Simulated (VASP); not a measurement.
# CaFe2As2 (Fmmm) in VASP: electric field gradients with PBEsol

Aim: the electric field gradients of CaFe2As2 with PBEsol.

All numbers are computed with VASP 6.6.1; they aren't measurements. Logs are shortened: lines on timing, memory, paths and dates and some standing lists are left out, and cuts for length are marked.

## (1) The cell of the first run

It takes space group Fmmm (No. 69, orthorhombic). The conventional cell has a = 5.488 Å, b = 5.495 Å, c = 11.802 Å, α = 90.00°, β = 90.00°, γ = 90.00°. Ca (site symmetry mmm) has 8 As at 3.11 Å and 8 Fe at 3.53 Å and 4 Ca at 3.88 Å within 4.1 Å. Fe (site symmetry 222) has 4 As at 2.45 Å and 4 Fe at 2.74 to 2.75 Å within 3.2 Å. As (site symmetry mm2) has 4 Fe at 2.45 Å and 1 As at 2.92 Å and 4 Ca at 3.11 Å within 3.2 Å.

## (2) Electric field gradients, PBEsol, collinear spin, ferromagnetic start

File INCAR:

```
  ALGO = Normal
  EDIFF = 1E-8
  ENCUT = 520
  GGA = PS
  GGA_COMPAT = False
  ISIF = 2
  ISMEAR = -1
  ISPIN = 2
  LASPH = True
  LCHARG = False
  LEFG = True
  LMAXMIX = 4
  LORBIT = 11
  LREAL = False
  LWAVE = False
  MAGMOM = 0 2.5 2.5 0 0
  NBANDS = 30
  NELM = 200
  PREC = Accurate
  SIGMA = 0.05
```

File KPOINTS:

```
k-points
0
Gamma
  3 3 3
```

File POSCAR:

```
CaFe2As2
1.0
    0.0000000000      2.7476037344      5.9011939204
    2.7440008356      0.0000000000      5.9011939204
    2.7440008356      2.7476037344      0.0000000000
Ca Fe As
1 2 2
Direct
    0.5000000000      0.5000000000      0.5000000000
    0.2500000000      0.2500000000      0.2500000000
    0.7500000000      0.7500000000      0.7500000000
    0.8762355000      0.8762355000      0.1237645000
    0.1237645000      0.1237645000      0.8762355000
```

Potentials or basis: VASP PAW PBE potentials, release 64 (Ca_sv, Fe, As).

On the command line:

```sh
cat potpaw_PBE.64/Ca_sv/POTCAR potpaw_PBE.64/Fe/POTCAR potpaw_PBE.64/As/POTCAR > POTCAR
mpirun -np 1 vasp_std > vasp.out
```

OUTCAR:

```text
EDIFF = 1E-8
   ENCUT = 520
   GGA = PS
   ISIF = 2
   ISMEAR = -1
   ISPIN = 2
   LASPH = True
   LORBIT = 11
   LREAL = False
   NELM = 200
   PREC = Accurate

 ion  position               nearest neighbor table
   1  0.500  0.500  0.500-
   2  0.250  0.250  0.250-   5 2.45   5 2.45   4 2.45   4 2.45   3 2.74   3 2.74   3 2.75   3 2.75

   3  0.750  0.750  0.750-   4 2.45   4 2.45   5 2.45   5 2.45   2 2.74   2 2.74   2 2.75   2 2.75

   4  0.876  0.876  0.124-   3 2.45   3 2.45   2 2.45   2 2.45
   5  0.124  0.124  0.876-   2 2.45   2 2.45   3 2.45   3 2.45

  LATTYP: Found a face centered orthorhombic cell.
 ALAT       =     5.4880016712
 B/A-ratio  =     1.0013130094
 C/A-ratio  =     2.1505802199

  Lattice vectors:

 A1 = (   0.0000000000,   2.7476037344,   5.9011939204)
 A2 = (   2.7440008356,   0.0000000000,   5.9011939204)
 A3 = (   2.7440008356,   2.7476037344,   0.0000000000)

Analysis of symmetry for initial positions (statically):
=====================================================================
 Subroutine PRICEL returns:
 Original cell was already a primitive cell.

 Routine SETGRP: Setting up the symmetry group for a
 face centered orthorhombic supercell.

 Subroutine GETGRP returns: Found  8 space group operations
 (whereof  8 operations were pure point group operations)
 out of a pool of  8 trial point group operations.

The static configuration has the point symmetry D_2h.

Analysis of symmetry for dynamics (positions and initial velocities):
=====================================================================
 Subroutine PRICEL returns:
 Original cell was already a primitive cell.

 Routine SETGRP: Setting up the symmetry group for a
 face centered orthorhombic supercell.

 Subroutine GETGRP returns: Found  8 space group operations
 (whereof  8 operations were pure point group operations)
 out of a pool of  8 trial point group operations.

The dynamic configuration has the point symmetry D_2h.

Analysis of structural, dynamic, and magnetic symmetry:
=====================================================================
 Subroutine PRICEL returns:
 Original cell was already a primitive cell.

 Routine SETGRP: Setting up the symmetry group for a
 face centered orthorhombic supercell.

 Subroutine GETGRP returns: Found  8 space group operations
 (whereof  8 operations were pure point group operations)
 out of a pool of  8 trial point group operations.

The overall configuration has the point symmetry D_2h.

 Subroutine INISYM returns: Found  8 space group operations
 (whereof  8 operations are pure point group operations),
 and found     1 'primitive' translations

----------------------------------------------------------------------------------------

                                     Primitive cell

  volume of cell :      88.9832

  direct lattice vectors                    reciprocal lattice vectors
     0.000000000  2.747603734  5.901193920    -0.182215688  0.181976751  0.084728617
     2.744000836  0.000000000  5.901193920     0.182215688 -0.181976751  0.084728617
     2.744000836  2.747603734  0.000000000     0.182215688  0.181976751 -0.084728617

  length of vectors
     6.509486613  6.507966677  3.883151667     0.271103363  0.271103363  0.271103363

  position of ions in fractional coordinates (direct lattice)
     0.500000000  0.500000000  0.500000000
     0.250000000  0.250000000  0.250000000
     0.750000000  0.750000000  0.750000000
     0.876235500  0.876235500  0.123764500
     0.123764500  0.123764500  0.876235500

  ion indices of the primitive-cell ions
   primitive index   ion index
[... 74 lines left out ...]
   EFERMI =   0.00;   METHOD = LEGACY
   ISMEAR =    -1;   SIGMA  =   0.05  broadening in eV -4-tet -1-fermi 0-gaus
   EFERMI_NEDOS =   21; number of points for ismear=-14 and -15
   IALGO  =     38    algorithm
   IMIX   =      4    mixing-type and parameters
     AMIX     =   0.40;   BMIX     =  1.00
     AMIX_MAG =   1.60;   BMIX_MAG =  1.00
  volume/ion in A,a.u.               =      17.80       120.10
  Fermi-wavevector in a.u.,A,eV,Ry     =   1.210801  2.288083 19.946687  1.466040
  Thomas-Fermi vector in A             =   2.346337
   LORBIT       =     11    0 simple, 1 ext, 2 COOP (PROOUT), +10 PAW based schemes
   GGA     = PS    functional components
   LHFCALC =     F    Hartree Fock is set to
   AEXX    =    0.0000 exact exchange contribution
   IVDW    =     0    specifies the selected vdW correction
   LEPSILON=     F    determine dielectric tensor
   LRPA    =     F    only Hartree local field effects (RPA)
 spin polarized calculation
  energy-cutoff  :      520.00
  volume of cell :       88.98
 maximum number of plane-waves:      2411
   NGX = 25   NGY = 25   NGZ = 15

 number of electron      36.0000010 magnetization       4.6164492

 Free energy of the ion-electron system (eV)
  ---------------------------------------------------
  ext. energy  EPLUGINS =         0.00000000
  ---------------------------------------------------
  free energy    TOTEN  =       -32.55243779 eV

  energy without entropy =      -32.51830598  energy(sigma->0) =      -32.53537189

 E-fermi :   5.3343     XC(G=0): -10.8867

 val. band max:        5.3264582574   @ k =   0.3333  -0.0000  -0.0000
 cond. band min:       5.3779657108   @ k =   0.3333  -0.0000  -0.0000
 fundamental gap:      0.0515074534
 Fermi energy:         5.3342871799

 spin component 1

 k-point     1 :       0.0000    0.0000    0.0000
  band No.  band energies     occupation
      1     -35.5421      1.00000
      2     -16.6532      1.00000
      3     -16.6532      1.00000
      4     -16.6342      1.00000
      5      -7.4233      1.00000
      6      -5.4173      1.00000
[... 253 lines left out ...]
     29      11.1069      0.00000
     30      11.1710      0.00000
 Fermi energy:         5.3342871799

 spin component 2

 k-point     1 :       0.0000    0.0000    0.0000
  band No.  band energies     occupation
      1     -35.5223      1.00000
      2     -16.6413      1.00000
      3     -16.6173      1.00000
      4     -16.6172      1.00000
      5      -7.3963      1.00000
      6      -5.4048      1.00000
[... 253 lines left out ...]
     29      11.3072      0.00000
     30      11.4362      0.00000

------------------------ aborting loop because EDIFF is reached ----------------------------------------

  FORCE on cell =-STRESS in cart. coord.  units (eV):
  Direction    XX          YY          ZZ          XY          YZ          ZX
  --------------------------------------------------------------------------------------
  -------------------------------------------------------------------------------------
  Total       -3.1464268     -3.2171620     -3.6455652     -0.0000000      0.0000000      0.0000000
  in kB      -56.6526190    -57.9262338    -65.6397968     -0.0000000      0.0000000      0.0000000
  external PRESSURE =     -60.0728832 kB  Pullay stress =       0.0000000 kB

 VOLUME and BASIS-vectors are now :
 -----------------------------------------------------------------------------
  energy-cutoff  :      520.00
  volume of cell :       88.98
      direct lattice vectors                 reciprocal lattice vectors
     0.000000000  2.747603734  5.901193920    -0.182215688  0.181976751  0.084728617
     2.744000836  0.000000000  5.901193920     0.182215688 -0.181976751  0.084728617
     2.744000836  2.747603734  0.000000000     0.182215688  0.181976751 -0.084728617

 POSITION                                       TOTAL-FORCE (eV/Angst)
 -----------------------------------------------------------------------------------
      2.74400      2.74760      5.90119        -0.000000      0.000000      0.000000
      1.37200      1.37380      2.95060         0.000000     -0.000000      0.000000
      4.11600      4.12141      8.85179        -0.000000      0.000000     -0.000000
      2.74400      2.74760     10.34167        -0.000000      0.000000     -0.598812
      2.74400      2.74760      1.46072        -0.000000      0.000000      0.598812
 -----------------------------------------------------------------------------------
    total drift:                               -0.000000      0.000000      0.000000

  FREE ENERGIE OF THE ION-ELECTRON SYSTEM (eV)
  ---------------------------------------------------
  free  energy   TOTEN  =       -32.5524377913 eV

  energy  without entropy=      -32.5183059807  energy(sigma->0) =      -32.53537189

 Electric field gradients (V/A^2)
---------------------------------------------------------------------
 ion       V_xx      V_yy      V_zz      V_xy      V_xz      V_yz
---------------------------------------------------------------------
   1       1.587     2.019    -3.605     0.002    -0.000    -0.000
   2      -0.145     0.188    -0.043    -0.000     0.001     0.001
   3      -0.145     0.188    -0.043    -0.000     0.001     0.001
   4     -34.387   -33.734    68.122     0.000     0.000     0.000
   5     -34.387   -33.734    68.122     0.000     0.000     0.000
---------------------------------------------------------------------

 Electric field gradients after diagonalization (V/A^2)
 (convention: |V_zz| > |V_xx| > |V_yy|)
----------------------------------------------------------------------
 ion       V_xx      V_yy      V_zz     asymmetry (V_yy - V_xx)/ V_zz
----------------------------------------------------------------------
   1       2.019     1.587    -3.605       0.120
   2      -0.145    -0.043     0.188       0.545
   3      -0.145    -0.043     0.188       0.545
   4     -34.387   -33.734    68.122       0.010
   5     -34.387   -33.734    68.122       0.010
----------------------------------------------------------------------

           NMR quadrupolar parameters

 Cq : quadrupolar parameter    Cq=e*Q*V_zz/h
 eta: asymmetry parameters     (V_yy - V_xx)/ V_zz
 Q  : nuclear electric quadrupole moment in mb (millibarn)
----------------------------------------------------------------------
 ion       Cq(MHz)       eta       Q (mb)
----------------------------------------------------------------------
   1      -0.009       0.120       1.000
   2       0.000       0.545       1.000
   3       0.000       0.545       1.000
   4       0.165       0.010       1.000
   5       0.165       0.010       1.000
----------------------------------------------------------------------

 total charge

# of ion       s       p       d       tot
------------------------------------------
    1        2.028   5.841   0.285   8.154
    2        0.381   0.436   6.292   7.110
    3        0.381   0.436   6.292   7.110
    4        1.218   1.544   0.062   2.825
    5        1.218   1.544   0.062   2.825
--------------------------------------------------
tot          5.228   9.802  12.994  28.024

 magnetization (x)

# of ion       s       p       d       tot
------------------------------------------
    1        0.001   0.001   0.021   0.024
    2        0.014   0.009   2.284   2.308
    3        0.014   0.009   2.284   2.308
    4        0.002  -0.052   0.002  -0.048
    5        0.002  -0.052   0.002  -0.048
--------------------------------------------------
tot          0.034  -0.084   4.594   4.544
```

Wall time 1.8 min (1 thread of Intel Xeon (Emerald Rapids), shared host); peak memory 0.32 GiB.

Results:

```yaml
Free_energy: -32.5524 eV
Pressure: -6.0 GPa
Largest_force: 0.599 eV/Å
Net_moment: 4.62 μB per cell
Site_moments: Ca +0.02; Fe +2.31; As -0.05 μB
Largest_electric_field_gradient_by_atom: Ca -3.6; Fe +0.2; As +68.1 V/Å²
Valence_electrons_inside_the_program's_atomic_spheres: Ca 8.15; Fe 7.11; As 2.83
```

Forces on the atoms (eV/Å):
```
Ca   0.000  0.000  0.000
Fe   0.000  0.000  0.000
Fe   0.000  0.000  0.000
As   0.000  0.000 -0.599
As   0.000  0.000  0.599
```

Electric field gradients, principal values (V/Å²):
```tsv
atom	least	middle	greatest (by size)
1 Ca	1.587	2.019	-3.605
2 Fe	-0.043	-0.145	0.188
3 Fe	-0.043	-0.145	0.188
4 As	-33.734	-34.387	68.122
5 As	-33.734	-34.387	68.122
```

Caveat: the k points lie up to 0.57 Å⁻¹ apart; without QUAD_EFG the Cq values of the log hold for a quadrupole moment of 1 mb, not for the nuclei; the PAW data sets were made with another functional, which shifts forces and pressure a little; the run started ferromagnetic, and an antiferromagnetic order may lie lower in energy.
